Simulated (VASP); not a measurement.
# LaZn2 (Imma) in VASP: single point with PBEsol

Aim: the single point of LaZn2 with PBEsol.

Program: VASP 6.6.1. These are calculated values, not measurements. Logs are shortened: lines on timing, memory, paths and dates and some standing lists are left out, and cuts for length are marked.

### Step 1. The cell of the first run

It takes space group Imma (No. 74, orthorhombic). Conventional cell: a = 4.621 Å, b = 7.547 Å, c = 7.240 Å, α = 90.00°, β = 90.00°, γ = 90.00°. La (site symmetry mm2) has 12 Zn at 3.11 to 3.43 Å and 4 La at 3.66 to 3.85 Å within 4.1 Å. Within 3.5 Å of Zn (site symmetry m) lie 4 Zn at 2.57 to 2.73 Å and 6 La at 3.11 to 3.43 Å.

### Step 2. Single point, PBEsol

File INCAR:

```
ALGO = Fast
EDIFF = 1E-6
ENCUT = 520
GGA = PS
ISIF = 2
ISMEAR = 0
LASPH = T
LCHARG = F
LREAL = F
LWAVE = F
NBANDS = 44
NELM = 100
PREC = Accurate
SIGMA = 0.05
```

File KPOINTS:

```
k-points
0
Gamma
  8 8 8
```

File POSCAR:

```
LaZn2
1.0
   -2.3106803604      3.7736791466      3.6201969813
    2.3106803604     -3.7736791466      3.6201969813
    2.3106803604      3.7736791466     -3.6201969813
La Zn
2 4
Direct
    0.8037888303      0.5537888303      0.2500000000
    0.1962111697      0.4462111697      0.7500000000
    0.2317672741      0.1624074314      0.0693598427
    0.5930475888      0.1624074314      0.4306401573
    0.7682327259      0.8375925686      0.9306401573
    0.4069524112      0.8375925686      0.5693598427
```

Potentials or basis: VASP PAW PBE potentials, release 64 (La, Zn).

Started as:

```sh
$ cat potpaw_PBE.64/La/POTCAR potpaw_PBE.64/Zn/POTCAR > POTCAR
$ mpirun -np 1 vasp_std > vasp.out
```

OUTCAR:

```text
EDIFF = 1E-6
   ENCUT = 520
   GGA = PS
   ISIF = 2
   ISMEAR = 0
   LASPH = T
   LREAL = F
   NELM = 100
   PREC = Accurate

 ion  position               nearest neighbor table
   1  0.804  0.554  0.250-   5 3.11   5 3.11   6 3.11   6 3.11   4 3.14   3 3.14   6 3.17   5 3.17
                             2 3.66   2 3.66
   2  0.196  0.446  0.750-   3 3.11   3 3.11   4 3.11   4 3.11   6 3.14   5 3.14   4 3.17   3 3.17
                             1 3.66   1 3.66
   3  0.232  0.162  0.069-   5 2.57   6 2.64   6 2.64   4 2.73   2 3.11   2 3.11   1 3.14   2 3.17

   4  0.593  0.162  0.431-   6 2.57   5 2.64   5 2.64   3 2.73   2 3.11   2 3.11   1 3.14   2 3.17

   5  0.768  0.838  0.931-   3 2.57   4 2.64   4 2.64   6 2.73   1 3.11   1 3.11   2 3.14   1 3.17

   6  0.407  0.838  0.569-   4 2.57   3 2.64   3 2.64   5 2.73   1 3.11   1 3.11   2 3.14   1 3.17

  LATTYP: Found a body centered orthorhombic cell.
 ALAT       =     4.6213607208
 B/A-ratio  =     1.5667233960
 C/A-ratio  =     1.6331463284

  Lattice vectors:

 A1 = (   2.3106803604,  -3.7736791466,  -3.6201969813)
 A2 = (  -2.3106803604,  -3.7736791466,   3.6201969813)
 A3 = (  -2.3106803604,   3.7736791466,  -3.6201969813)

Analysis of symmetry for initial positions (statically):
=====================================================================
 Subroutine PRICEL returns:
 Original cell was already a primitive cell.

 Routine SETGRP: Setting up the symmetry group for a
 body centered orthorhombic supercell.

 Subroutine GETGRP returns: Found  8 space group operations
 (whereof  4 operations were pure point group operations)
 out of a pool of  8 trial point group operations.

The static configuration has the point symmetry C_2h.
 The point group associated with its full space group is D_2h.

Analysis of symmetry for dynamics (positions and initial velocities):
=====================================================================
 Subroutine PRICEL returns:
 Original cell was already a primitive cell.

 Routine SETGRP: Setting up the symmetry group for a
 body centered orthorhombic supercell.

 Subroutine GETGRP returns: Found  8 space group operations
 (whereof  4 operations were pure point group operations)
 out of a pool of  8 trial point group operations.

The dynamic configuration has the point symmetry C_2h.
 The point group associated with its full space group is D_2h.

 Subroutine INISYM returns: Found  8 space group operations
 (whereof  4 operations are pure point group operations),
 and found     1 'primitive' translations

----------------------------------------------------------------------------------------

                                     Primitive cell

  volume of cell :     126.2691

  direct lattice vectors                    reciprocal lattice vectors
    -2.310680360  3.773679147  3.620196981     0.000000000  0.132496691  0.138114032
     2.310680360 -3.773679147  3.620196981     0.216386485  0.000000000  0.138114032
     2.310680360  3.773679147 -3.620196981     0.216386485  0.132496691  0.000000000

  length of vectors
     5.717143011  5.717143011  5.717143011     0.191391899  0.256707219  0.253729154

  position of ions in fractional coordinates (direct lattice)
     0.803788830  0.553788830  0.250000000
     0.196211170  0.446211170  0.750000000
     0.231767274  0.162407431  0.069359843
     0.593047589  0.162407431  0.430640157
     0.768232726  0.837592569  0.930640157
     0.406952411  0.837592569  0.569359843

  ion indices of the primitive-cell ions
   primitive index   ion index
                 1           1
                 2           2
                 3           3
                 4           4
                 5           5
                 6           6

----------------------------------------------------------------------------------------

 KPOINTS: k-points

Automatic generation of k-mesh.
 Grid dimensions read from file:
 generate k-points for:    8    8    8

 Generating k-lattice:

  Cartesian coordinates                     Fractional coordinates (reciprocal lattice)
     0.000000000  0.016562086  0.017264254     0.125000000 -0.000000000  0.000000000
     0.027048311  0.000000000  0.017264254    -0.000000000  0.125000000  0.000000000
     0.027048311  0.016562086  0.000000000     0.000000000 -0.000000000  0.125000000

  Length of vectors
     0.023923987  0.032088402  0.031716144

  Shift w.r.t. Gamma in fractional coordinates (k-lattice)
     0.000000000  0.000000000  0.000000000

 Subroutine IBZKPT returns following result:
 ===========================================

 Found     95 irreducible k-points:

 Following reciprocal coordinates:
            Coordinates               Weight
  0.000000  0.000000  0.000000      1.000000
  0.125000  0.000000  0.000000      4.000000
  0.250000  0.000000  0.000000      4.000000
  0.375000  0.000000 -0.000000      4.000000
  0.500000  0.000000  0.000000      2.000000
  0.000000  0.125000  0.000000      4.000000
[... 16 lines left out ...]
  0.125000  0.375000  0.000000      8.000000
  0.250000  0.375000 -0.000000      8.000000
 [... further k-points ...]
   k-points           NKPTS =     95   k-points in BZ     NKDIM =     95   number of bands    NBANDS=     44
   number of dos      NEDOS =    301   number of ions     NIONS =      6
   total plane-waves  NPLWV = 110592
   dimension x,y,z NGX =    48 NGY =   48 NGZ =   48
   dimension x,y,z NGXF=    96 NGYF=   96 NGZF=   96
   ions per type =               2   4
   NGX,Y,Z   is equivalent  to a cutoff of  13.96, 13.96, 13.96 a.u.
   NGXF,Y,Z  is equivalent  to a cutoff of  27.92, 27.92, 27.92 a.u.
 SYSTEM =  unknown system
   PREC   = accura    normal or accurate (medium, high low for compatibility)
   ISTART =      0    job   : 0-new  1-cont  2-samecut
   ICHARG =      2    charge: 1-file 2-atom 10-const
   ISPIN  =      1    spin polarized calculation?
   LNONCOLLINEAR =      F non collinear calculations
   LSORBIT =      F    spin-orbit coupling
   LASPH  =      T    aspherical Exc in radial PAW
   ENCUT  =  520.0 eV  38.22 Ry    6.18 a.u.  10.63 10.63 10.63*2*pi/ulx,y,z
   NELM   =    100;   NELMIN=  2; NELMDL= -5     # of ELM steps
   EDIFF  = 0.1E-05   stopping-criterion for ELM
   LREAL  =      F    real-space projection
   EDIFFG = 0.1E-04   stopping-criterion for IOM
   NSW    =      0    number of steps for IOM
   IBRION =     -1    ionic relax: 0-MD 1-quasi-New 2-CG
   NFREE  =      0    steps in history (QN), initial steepest desc. (CG)
   ISIF   =      2    stress and relaxation
   ISYM   =      2    0-nonsym 1-usesym 2-fastsym
   POTIM  = 0.5000    time-step for ionic-motion
   TEBEG  =    0.0;   TEEND  =   0.0 temperature during run
   PSTRESS=    0.0 pullay stress
   NELECT =      70.0000    total number of electrons
   NUPDOWN=      -1.0000    fix difference up-down
   EMIN   =  10.00;   EMAX   =-10.00  energy-range for DOS
   EFERMI =   0.00;   METHOD = LEGACY
   ISMEAR =     0;   SIGMA  =   0.05  broadening in eV -4-tet -1-fermi 0-gaus
   EFERMI_NEDOS =   21; number of points for ismear=-14 and -15
   IALGO  =     68    algorithm
   IMIX   =      4    mixing-type and parameters
     AMIX     =   0.40;   BMIX     =  1.00
     AMIX_MAG =   1.60;   BMIX_MAG =  1.00
  volume/ion in A,a.u.               =      21.04       142.02
  Fermi-wavevector in a.u.,A,eV,Ry     =   1.344854  2.541406 24.607939  1.808632
  Thomas-Fermi vector in A             =   2.472814
   LORBIT       =      0    0 simple, 1 ext, 2 COOP (PROOUT), +10 PAW based schemes
   GGA     = PS    functional components
   LHFCALC =     F    Hartree Fock is set to
   AEXX    =    0.0000 exact exchange contribution
   IVDW    =     0    specifies the selected vdW correction
   LEPSILON=     F    determine dielectric tensor
   LRPA    =     F    only Hartree local field effects (RPA)
 non-spin polarized calculation
 RMM-DIIS sequential band-by-band and
 Gauss-broadening in eV      SIGMA  =   0.05
  energy-cutoff  :      520.00
  volume of cell :      126.27
 maximum number of plane-waves:      3425
 NGX is ok and might be reduce to    48
   NGX = 21   NGY = 21   NGZ = 21

 number of electron      69.9999995 magnetization

 Free energy of the ion-electron system (eV)
  ---------------------------------------------------
  ext. energy  EPLUGINS =         0.00000000
  ---------------------------------------------------
  free energy    TOTEN  =       -19.15541675 eV

  energy without entropy =      -19.14917346  energy(sigma->0) =      -19.15229510

 E-fermi :   5.7869     XC(G=0): -10.9152

 val. band max:        5.7856777652   @ k =  -0.2500  -0.3750   0.1250
 cond. band min:       5.7899317032   @ k =  -0.2500   0.2500   0.2500
 fundamental gap:      0.0042539380
 Fermi energy:         5.7868870767

 k-point     1 :       0.0000    0.0000    0.0000
  band No.  band energies     occupation
      1     -26.7563      2.00000
      2     -26.6149      2.00000
      3     -10.8434      2.00000
      4     -10.6919      2.00000
      5     -10.5325      2.00000
      6     -10.3328      2.00000
[... 36 lines left out ...]
     43       8.1140      0.00000
     44       8.1784      0.00000

 k-point     2 :       0.1250    0.0000    0.0000
  band No.  band energies     occupation
      1     -26.7528      2.00000
      2     -26.6182      2.00000
      3     -10.8424      2.00000
      4     -10.6812      2.00000
      5     -10.5371      2.00000
      6     -10.3404      2.00000
[... 36 lines left out ...]
     43       8.1028      0.00000
     44       8.2131      0.00000

 k-point     3 :       0.2500    0.0000    0.0000
  band No.  band energies     occupation
      1     -26.7438      2.00000
      2     -26.6269      2.00000
      3     -10.8389      2.00000
      4     -10.6523      2.00000
      5     -10.5476      2.00000
      6     -10.3621      2.00000
[... 976 lines left out ...]
     43       8.0203      0.00000
     44       8.1710      0.00000

 k-point    24 :       0.2500    0.3750   -0.0000
  band No.  band energies     occupation
      1     -26.6989      2.00000
      2     -26.6615      2.00000
      3     -10.8940      2.00000
      4     -10.7926      2.00000
      5     -10.6836      2.00000
      6     -10.3282      2.00000
[... 36 lines left out ...]
     43       8.0297      0.00000
     44       8.2091      0.00000

 [... further k-points ...]

------------------------ aborting loop because EDIFF is reached ----------------------------------------

  FORCE on cell =-STRESS in cart. coord.  units (eV):
  Direction    XX          YY          ZZ          XY          YZ          ZX
  --------------------------------------------------------------------------------------
  -------------------------------------------------------------------------------------
  Total        0.2585707      0.2615894      0.2596908      0.0000000      0.0000000      0.0000000
  in kB        3.2808995      3.3192020      3.2951114      0.0000000      0.0000000      0.0000000
  external PRESSURE =       3.2984043 kB  Pullay stress =       0.0000000 kB

 VOLUME and BASIS-vectors are now :
 -----------------------------------------------------------------------------
  energy-cutoff  :      520.00
  volume of cell :      126.27
      direct lattice vectors                 reciprocal lattice vectors
    -2.310680360  3.773679147  3.620196981     0.000000000  0.132496691  0.138114032
     2.310680360 -3.773679147  3.620196981     0.216386485  0.000000000  0.138114032
     2.310680360  3.773679147 -3.620196981     0.216386485  0.132496691  0.000000000

 POSITION                                       TOTAL-FORCE (eV/Angst)
 -----------------------------------------------------------------------------------
      0.00000      1.88684      4.00965        -0.000000      0.000000     -0.000530
      2.31068      1.88684     -0.38945         0.000000     -0.000000      0.000530
      0.00000      0.52348      1.17589         0.000000     -0.004074      0.000871
     -0.00000      3.25020      1.17589         0.000000      0.004074      0.000871
      2.31068      3.25020      2.44430         0.000000      0.004074     -0.000871
      2.31068      0.52348      2.44430        -0.000000     -0.004074     -0.000871
 -----------------------------------------------------------------------------------
    total drift:                                0.000000      0.000000     -0.000000

  FREE ENERGIE OF THE ION-ELECTRON SYSTEM (eV)
  ---------------------------------------------------
  free  energy   TOTEN  =       -19.1554167464 eV

  energy  without entropy=      -19.1491734579  energy(sigma->0) =      -19.15229510
```

Wall time 48 min (1 thread of Intel Xeon Platinum 8488C (Sapphire Rapids), shared host); peak memory 0.67 GiB.

What came out:

```yaml
Free_energy: -19.1554 eV
Pressure: 0.3 GPa
Largest_force: 0.004 eV/Å
Band_gap_on_the_k_mesh: zero (bands 35 and 36 overlap by 1.72 eV)
```

Forces on the atoms (eV/Å):
```
La   0.000  0.000 -0.001
La   0.000  0.000  0.001
Zn   0.000 -0.004  0.001
Zn   0.000  0.004  0.001
Zn   0.000  0.004 -0.001
Zn   0.000 -0.004 -0.001
```

Caveat: the PAW data sets were made with another functional, which shifts forces and pressure a little; spin-orbit coupling is left out, which moves the levels of the heavy elements.
